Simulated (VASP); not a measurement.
# CdIn in VASP: further runs, part 2 of 2

VASP 6.6.1. The steps go on from the part before.

## 4. Single point, PBEsol (atoms moved at random and the cell strained at random)

Contents of INCAR:

```
SYSTEM = CdIn
ALGO     = Normal         ! electronic algorithm
EDIFF    = 1E-6           ! SCF threshold, eV
ENCUT    = 520            ! plane-wave cutoff, eV
GGA      = PS             ! functional
ISIF     = 2              ! what is computed and relaxed
ISMEAR   = 0              ! smearing method
LASPH    = .TRUE.         ! aspherical terms in the spheres
LCHARG   = .FALSE.        ! write CHGCAR
LREAL    = .FALSE.        ! projectors in reciprocal space
LWAVE    = .FALSE.        ! write WAVECAR
NBANDS   = 20             ! bands
NELM     = 100            ! most SCF steps
PREC     = Accurate       ! precision mode
SIGMA    = 0.1            ! smearing width, eV
```

Contents of KPOINTS:

```
k-points
0
G
  14 14 8
  0 0 0
```

Contents of POSCAR:

```
CdIn
1.0
    3.0344499272     -0.0115870236      0.0020410746
   -1.5272596204      2.6555683655      0.0053157094
    0.0037517012      0.0134484058      5.6177396292
Cd In
1 1
Direct
    0.0032744308      0.0027910372      0.4950761004
    0.6633922392      0.3305422928      0.0049238996
```

Potentials or basis: VASP PAW PBE potentials, release 64 (Cd, In_d).

Launch:

```
cat potpaw_PBE.64/Cd/POTCAR potpaw_PBE.64/In_d/POTCAR > POTCAR
mpirun -np 1 vasp_std > vasp.out
```

OUTCAR:

```text
SYSTEM = CdIn
   EDIFF = 1E-6
   ENCUT = 520
   GGA = PS
   ISIF = 2
   ISMEAR = 0
   LASPH = .TRUE.
   LREAL = .FALSE.
   NELM = 100
   PREC = Accurate

 ion  position               nearest neighbor table
   1  0.003  0.003  0.495-   2 3.25   2 3.27   2 3.29   2 3.35   2 3.37   2 3.37
   2  0.663  0.331  0.005-   1 3.25   1 3.27   1 3.29   1 3.35   1 3.37   1 3.37

  LATTYP: Found a triclinic cell.
 ALAT       =     3.0434050140
 B/A-ratio  =     0.9970650380
 C/A-ratio  =     1.8458788604
 COS(alpha) =     0.0013313100
 COS(beta)  =     0.0048277375
 COS(gamma) =     0.4919121750

  Lattice vectors:
[... 191 lines left out ...]
      4      -8.5974      2.00000
      5      -8.5915      2.00000
      6      -4.0830      2.00000
[... 541 lines left out ...]
     19      18.7128      0.00000
     20      19.0133      0.00000

 [... further k-points ...]
[... 5 lines left out ...]
  --------------------------------------------------------------------------------------
  -------------------------------------------------------------------------------------
  Total        1.0671867      1.1365969      0.5211965     -0.0583679      0.0109638      0.0098321
  in kB       37.8537908     40.3158173     18.4871722     -2.0703466      0.3888930      0.3487508
  external PRESSURE =      32.2189268 kB  Pullay stress =       0.0000000 kB

 VOLUME and BASIS-vectors are now :
 -----------------------------------------------------------------------------
  energy-cutoff  :      520.00
  volume of cell :       45.17
      direct lattice vectors                 reciprocal lattice vectors
     3.034449927 -0.011587024  0.002041075     0.330274788  0.189947637 -0.000675287
    -1.527259620  2.655568366  0.005315709     0.001441700  0.377398176 -0.000904423
     0.003751701  0.013448406  5.617739629    -0.000121362 -0.000426121  0.178008639

 POSITION                                       TOTAL-FORCE (eV/Angst)
 -----------------------------------------------------------------------------------
      0.00753      0.01403      2.78123         0.001768      0.000486      0.130987
      1.50823      0.87016      0.03077        -0.001768     -0.000486     -0.130987
 -----------------------------------------------------------------------------------
    total drift:                                0.000048     -0.000233     -0.000483

  FREE ENERGIE OF THE ION-ELECTRON SYSTEM (eV)
  ---------------------------------------------------
  free  energy   TOTEN  =        -4.0322403438 eV

  energy  without entropy=       -4.0273037208  energy(sigma->0) =       -4.02977203
```

OSZICAR:

```text
N       E                     dE             d eps       ncg     rms          rms(c)
DAV:   1     0.205969635046E+03    0.20597E+03   -0.12497E+04 31616   0.159E+03
DAV:   2     0.684771588776E+01   -0.19912E+03   -0.19195E+03 31824   0.384E+02
DAV:   3    -0.407715466388E+01   -0.10925E+02   -0.10852E+02 36420   0.983E+01
DAV:   4    -0.428954076210E+01   -0.21239E+00   -0.21228E+00 36356   0.127E+01
DAV:   5    -0.429759402513E+01   -0.80533E-02   -0.80527E-02 42236   0.247E+00    0.432E+00
DAV:   6    -0.404977565252E+01    0.24782E+00   -0.70789E-01 35376   0.865E+00    0.326E+00
DAV:   7    -0.403567456988E+01    0.14101E-01   -0.42980E-02 38684   0.221E+00    0.171E+00
DAV:   8    -0.403236609388E+01    0.33085E-02   -0.56267E-03 43184   0.104E+00    0.199E-01
DAV:   9    -0.403224168780E+01    0.12441E-03   -0.38085E-04 45972   0.229E-01    0.502E-02
DAV:  10    -0.403223944922E+01    0.22386E-05   -0.80756E-05 37180   0.922E-02    0.302E-02
DAV:  11    -0.403224034375E+01   -0.89454E-06   -0.38672E-06 34560   0.205E-02
   1 F= -.40322403E+01 E0= -.40297720E+01  d E =-.493662E-02
```

Run time: 4.4 min. Hardware: 1 thread of Intel Xeon Platinum 8488C (Sapphire Rapids), shared host; peak memory 0.75 GiB.

What came out:

```yaml
Free_energy: -4.0322 eV
Pressure: 3.2 GPa
Largest_force: 0.131 eV/Å
Band_gap_on_the_k_mesh: zero (an odd number of electrons rules out a gap without spin polarisation)
```

Forces in eV/Å, atoms in the order of the input:
```
Cd   0.002  0.000  0.131
In  -0.002  0.000 -0.131
```

Levels at points of the mesh, in eV from the Fermi level:
| k point | band 10 | band 11 | band 12 | band 13 | band 14 | band 15 |
| --- | --- | --- | --- | --- | --- | --- |
| (0.00, 0.00, 0.00) | -8.51 | -8.50 | -4.17 | -3.72 | 9.68 | 12.00 |
| (0.50, 0.00, 0.00) | -8.13 | -3.70 | -3.35 | 0.90 | 1.87 | 1.93 |
| (0.00, 0.50, 0.00) | -8.14 | -3.82 | -3.44 | 0.80 | 1.70 | 1.78 |
| (0.50, 0.50, 0.00) | -8.14 | -3.79 | -3.41 | 0.83 | 1.78 | 1.81 |
| (0.00, 0.00, 0.50) | -8.51 | -8.50 | -7.49 | 2.54 | 2.87 | 12.29 |
| (0.50, 0.00, 0.50) | -8.13 | -3.19 | -2.57 | -1.83 | -0.44 | 6.65 |
| (0.00, 0.50, 0.50) | -8.14 | -3.29 | -2.70 | -1.90 | -0.61 | 6.55 |
| (0.50, 0.50, 0.50) | -8.14 | -3.26 | -2.66 | -1.88 | -0.56 | 6.60 |

Caveat: the cell differs from its parent crystal (atoms moved at random and the cell strained at random); the cell stands under pressure; the PAW data sets were made with another functional, which shifts forces and pressure a little; spin-orbit coupling is left out, which moves the levels of the heavy elements.

## 5. Overview

| cell | k mesh | gap on the mesh (eV) | pressure (GPa) |
| --- | --- | --- | --- |
| a = 3.055, b = 3.055, c = 5.701 Å, angles 90.0, 90.0, 120.0°, 2 atoms, atomic positions A | 15 × 15 × 8 | none | 1.9 |
| a = 3.204, b = 3.204, c = 5.542 Å, angles 90.0, 90.0, 120.0°, 2 atoms, atomic positions A | 15 × 15 × 8 | none | -1.5 |
| a = 3.034, b = 3.063, c = 5.618 Å, angles 89.8, 89.9, 120.1°, 2 atoms, atomic positions B | 14 × 14 × 8 | none | 3.2 |

Alike in all rows: task single point; level PBEsol; potentials or basis VASP PAW PBE potentials, release 64 (Cd, In_d); no spin polarisation; cutoff (eV) 520; smearing gaussian 0.1 eV.

Caveats: the PAW data sets were made with another functional, which shifts forces and pressure a little; spin-orbit coupling is left out, which moves the levels of the heavy elements; the cell stands under pressure (at least some runs).

Total energies depend on the potentials used, so only differences within one code and one set of settings carry meaning.
